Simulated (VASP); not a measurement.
# LuSi2Ru2 (I4/mmm) in VASP: single point with PBE

Aim: the single point of LuSi2Ru2 with PBE.

Everything below comes from runs of VASP 6.6.1. Logs are shortened: lines on timing, memory, paths and dates and some standing lists are left out, and cuts for length are marked.

## 1. The crystal as given

Symmetry: I4/mmm, No. 139, tetragonal system. The conventional cell has a = 4.144 Å, b = 4.144 Å, c = 9.378 Å, α = 90.00°, β = 90.00°, γ = 90.00°. Lu (site symmetry 4/mmm) has 8 Ru at 3.13 Å and 10 Si at 3.18 to 3.46 Å as nearest neighbours. Si (site symmetry 4mm) is surrounded by 4 Ru at 2.36 Å and 1 Si at 2.45 Å. Ru (site symmetry -4m2) has 4 Si at 2.36 Å as nearest neighbours.

The cell comes from a database or a generator and needn't be the stable form of this composition.

## 2. Single point, PBE

INCAR

```
SYSTEM = LuSi2Ru2
  PREC = Accurate
  ENCUT = 520
  EDIFF = 1E-7
  ISMEAR = 0
  SIGMA = 0.1
  LREAL = .False.
  LASPH = .True.
  NELM = 100
  ALGO = Fast
  ISIF = 2
  LWAVE = .False.
  LCHARG = .False.
  GGA = PE
  NBANDS = 38
```

KPOINTS

```
regular mesh
0
Gamma
  6 6 6
  0 0 0
```

POSCAR

```
LuSi2Ru2
1.0
   -2.0721340000      2.0721340000      4.6890770000
    2.0721340000     -2.0721340000      4.6890770000
    2.0721340000      2.0721340000     -4.6890770000
Lu Si Ru
1 2 2
Direct
    0.0000000000      0.0000000000      0.0000000000
    0.6306280000      0.6306280000      0.0000000000
    0.3693720000      0.3693720000      0.0000000000
    0.2500000000      0.7500000000      0.5000000000
    0.7500000000      0.2500000000      0.5000000000
```

Potentials or basis: VASP PAW PBE potentials, release 64 (Lu, Si, Ru_pv).

Run with:

```
> cat potpaw_PBE.64/Lu/POTCAR potpaw_PBE.64/Si/POTCAR potpaw_PBE.64/Ru_pv/POTCAR > POTCAR
> mpirun -np 1 vasp_std > vasp.out
```

OUTCAR:

```text
SYSTEM = LuSi2Ru2
   PREC = Accurate
   ENCUT = 520
   EDIFF = 1E-7
   ISMEAR = 0
   LREAL = .False.
   LASPH = .True.
   NELM = 100
   ISIF = 2
   GGA = PE

 ion  position               nearest neighbor table
   1  0.000  0.000  0.000-   5 3.13   4 3.13   4 3.13   5 3.13   4 3.13   5 3.13   5 3.13   4 3.13
                             2 3.18   2 3.18   3 3.18   3 3.18   2 3.18   3 3.18   2 3.18   3 3.18
   2  0.631  0.631  0.000-   4 2.36   5 2.36   4 2.36   5 2.36   3 2.45   1 3.18   1 3.18   1 3.18
                             1 3.18   1 3.46
   3  0.369  0.369  0.000-   4 2.36   5 2.36   4 2.36   5 2.36   2 2.45   1 3.18   1 3.18   1 3.18
                             1 3.18   1 3.46
   4  0.250  0.750  0.500-   3 2.36   2 2.36   3 2.36   2 2.36   5 2.93   5 2.93   5 2.93   5 2.93
                             1 3.13   1 3.13   1 3.13   1 3.13
   5  0.750  0.250  0.500-   3 2.36   2 2.36   3 2.36   2 2.36   4 2.93   4 2.93   4 2.93   4 2.93
                             1 3.13   1 3.13   1 3.13   1 3.13

  LATTYP: Found a body centered tetragonal cell.
 ALAT       =     4.1442680000
 C/A-ratio  =     2.2629217029

  Lattice vectors:

 A1 = (  -2.0721340000,   2.0721340000,   4.6890770000)
 A2 = (   2.0721340000,  -2.0721340000,   4.6890770000)
 A3 = (   2.0721340000,   2.0721340000,  -4.6890770000)

Analysis of symmetry for initial positions (statically):
=====================================================================
 Subroutine PRICEL returns:
 Original cell was already a primitive cell.

 Routine SETGRP: Setting up the symmetry group for a
 body centered tetragonal supercell.

 Subroutine GETGRP returns: Found 16 space group operations
 (whereof 16 operations were pure point group operations)
 out of a pool of 16 trial point group operations.

The static configuration has the point symmetry D_4h.

Analysis of symmetry for dynamics (positions and initial velocities):
=====================================================================
 Subroutine PRICEL returns:
 Original cell was already a primitive cell.

 Routine SETGRP: Setting up the symmetry group for a
 body centered tetragonal supercell.

 Subroutine GETGRP returns: Found 16 space group operations
 (whereof 16 operations were pure point group operations)
 out of a pool of 16 trial point group operations.

The dynamic configuration has the point symmetry D_4h.

 Subroutine INISYM returns: Found 16 space group operations
 (whereof 16 operations are pure point group operations),
 and found     1 'primitive' translations

----------------------------------------------------------------------------------------

[... 100 lines left out ...]
   EDIFFG = 0.1E-05   stopping-criterion for IOM
   NSW    =      0    number of steps for IOM
   IBRION =     -1    ionic relax: 0-MD 1-quasi-New 2-CG
   NFREE  =      0    steps in history (QN), initial steepest desc. (CG)
   ISIF   =      2    stress and relaxation
   ISYM   =      2    0-nonsym 1-usesym 2-fastsym
   POTIM  = 0.5000    time-step for ionic-motion
   TEBEG  =    0.0;   TEEND  =   0.0 temperature during run
   PSTRESS=    0.0 pullay stress
   NELECT =      61.0000    total number of electrons
   NUPDOWN=      -1.0000    fix difference up-down
   EMIN   =  10.00;   EMAX   =-10.00  energy-range for DOS
   EFERMI =   0.00;   METHOD = LEGACY
   ISMEAR =     0;   SIGMA  =   0.10  broadening in eV -4-tet -1-fermi 0-gaus
   EFERMI_NEDOS =   21; number of points for ismear=-14 and -15
   IALGO  =     68    algorithm
   IMIX   =      4    mixing-type and parameters
     AMIX     =   0.40;   BMIX     =  1.00
     AMIX_MAG =   1.60;   BMIX_MAG =  1.00
  volume/ion in A,a.u.               =      16.11       108.69
  Fermi-wavevector in a.u.,A,eV,Ry     =   1.492303  2.820044 30.299755  2.226969
  Thomas-Fermi vector in A             =   2.604848
   LORBIT       =      0    0 simple, 1 ext, 2 COOP (PROOUT), +10 PAW based schemes
   GGA     = PE    functional components
   LHFCALC =     F    Hartree Fock is set to
   AEXX    =    0.0000 exact exchange contribution
   IVDW    =     0    specifies the selected vdW correction
   LEPSILON=     F    determine dielectric tensor
   LRPA    =     F    only Hartree local field effects (RPA)
 non-spin polarized calculation
 RMM-DIIS sequential band-by-band and
 Gauss-broadening in eV      SIGMA  =   0.10
  energy-cutoff  :      520.00
  volume of cell :       80.53
 maximum number of plane-waves:      2181
 NGX is ok and might be reduce to    42
   NGX = 21   NGY = 21   NGZ = 21

 number of electron      60.9999996 magnetization

 Free energy of the ion-electron system (eV)
  ---------------------------------------------------
  ext. energy  EPLUGINS =         0.00000000
  ---------------------------------------------------
  free energy    TOTEN  =       -38.10314398 eV

  energy without entropy =      -38.09683930  energy(sigma->0) =      -38.09999164

 E-fermi :   8.3403     XC(G=0): -12.1825

 val. band max:        8.3042594923   @ k =  -0.1667   0.1667   0.0000
 cond. band min:       8.3950334196   @ k =   0.3333   0.3333   0.0000
 fundamental gap:      0.0907739274
 Fermi energy:         8.3403444433

 k-point     1 :       0.0000    0.0000    0.0000
  band No.  band energies     occupation
      1     -47.7238      2.00000
      2     -33.9964      2.00000
      3     -33.9964      2.00000
      4     -33.7692      2.00000
      5     -33.7692      2.00000
      6     -33.7506      2.00000
[... 973 lines left out ...]
     37      13.4242      0.00000
     38      13.7832      0.00000

 [... further k-points ...]
[... 5 lines left out ...]
  --------------------------------------------------------------------------------------
  -------------------------------------------------------------------------------------
  Total        1.4077947      1.4077947      1.8375974      0.0000000     -0.0000000      0.0000000
  in kB       28.0070194     28.0070194     36.5576197      0.0000000     -0.0000000      0.0000000
  external PRESSURE =      30.8572195 kB  Pullay stress =       0.0000000 kB

 VOLUME and BASIS-vectors are now :
 -----------------------------------------------------------------------------
  energy-cutoff  :      520.00
  volume of cell :       80.53
      direct lattice vectors                 reciprocal lattice vectors
    -2.072134000  2.072134000  4.689077000     0.000000000  0.241297136  0.106630793
     2.072134000 -2.072134000  4.689077000     0.241297136  0.000000000  0.106630793
     2.072134000  2.072134000 -4.689077000     0.241297136  0.241297136  0.000000000

 POSITION                                       TOTAL-FORCE (eV/Angst)
 -----------------------------------------------------------------------------------
      0.00000      0.00000      0.00000        -0.000000     -0.000000     -0.000000
      0.00000      0.00000      5.91413         0.000000      0.000000     -0.256843
      0.00000      0.00000      3.46403         0.000000      0.000000      0.256843
      2.07213      0.00000      2.34454        -0.000000     -0.000000      0.000000
      0.00000      2.07213      2.34454        -0.000000     -0.000000      0.000000
 -----------------------------------------------------------------------------------
    total drift:                               -0.000000     -0.000000      0.000000

  FREE ENERGIE OF THE ION-ELECTRON SYSTEM (eV)
  ---------------------------------------------------
  free  energy   TOTEN  =       -38.1031439837 eV

  energy  without entropy=      -38.0968392953  energy(sigma->0) =      -38.09999164
```

OSZICAR:

```text
N       E                     dE             d eps       ncg     rms          rms(c)
DAV:   1     0.500086712621E+03    0.50009E+03   -0.29507E+04  3564   0.440E+03
DAV:   2     0.830708055604E+01   -0.49178E+03   -0.47314E+03  2816   0.751E+02
DAV:   3    -0.369023393744E+02   -0.45209E+02   -0.42914E+02  2460   0.135E+02
[... 35 lines left out ...]
RMM:  39    -0.381031434183E+02   -0.24559E-06   -0.21734E-06  2133   0.460E-03    0.903E-04
RMM:  40    -0.381031436169E+02   -0.19860E-06   -0.18982E-06  2048   0.417E-03    0.627E-04
RMM:  41    -0.381031437809E+02   -0.16403E-06   -0.13807E-06  1884   0.382E-03    0.271E-04
RMM:  42    -0.381031438981E+02   -0.11719E-06   -0.12786E-06  1851   0.332E-03    0.378E-04
RMM:  43    -0.381031439837E+02   -0.85580E-07   -0.87972E-07  1690   0.319E-03
   1 F= -.38103144E+02 E0= -.38099992E+02  d E =-.630469E-02
```

Run time: 5.3 min. Hardware: 1 thread of Intel Xeon 6975P-C (Granite Rapids), shared host; peak memory 0.33 GiB.

Results:

| Property | Result |
| --- | --- |
| Free energy | -38.1031 eV |
| Pressure | 3.1 GPa |
| Largest force | 0.257 eV/Å |
| Band gap on the k mesh | none (metal or under the smearing width) |

Forces on the atoms (eV/Å):
```
Lu   0.000  0.000  0.000
Si   0.000  0.000 -0.257
Si   0.000  0.000  0.257
Ru   0.000  0.000  0.000
Ru   0.000  0.000  0.000
```

Levels at points of the mesh, in eV from the Fermi level:
| k point | band 26 | band 27 | band 28 | band 29 | band 30 | band 31 | band 32 | band 33 | band 34 | band 35 |
| --- | --- | --- | --- | --- | --- | --- | --- | --- | --- | --- |
| (0.00, 0.00, 0.00) | -1.68 | -0.74 | -0.67 | -0.35 | -0.35 | -0.24 | 0.12 | 1.43 | 3.29 | 3.29 |
| (0.50, 0.00, 0.00) | -2.39 | -2.01 | -1.96 | -1.82 | -0.76 | -0.18 | 0.99 | 3.11 | 3.20 | 3.86 |
| (0.50, 0.50, 0.00) | -2.32 | -2.26 | -1.95 | -1.06 | -0.75 | -0.60 | -0.32 | 1.76 | 2.03 | 3.42 |
| (0.50, 0.50, 0.50) | -2.31 | -2.31 | -0.15 | 0.29 | 0.29 | 1.18 | 1.43 | 2.71 | 2.75 | 3.47 |
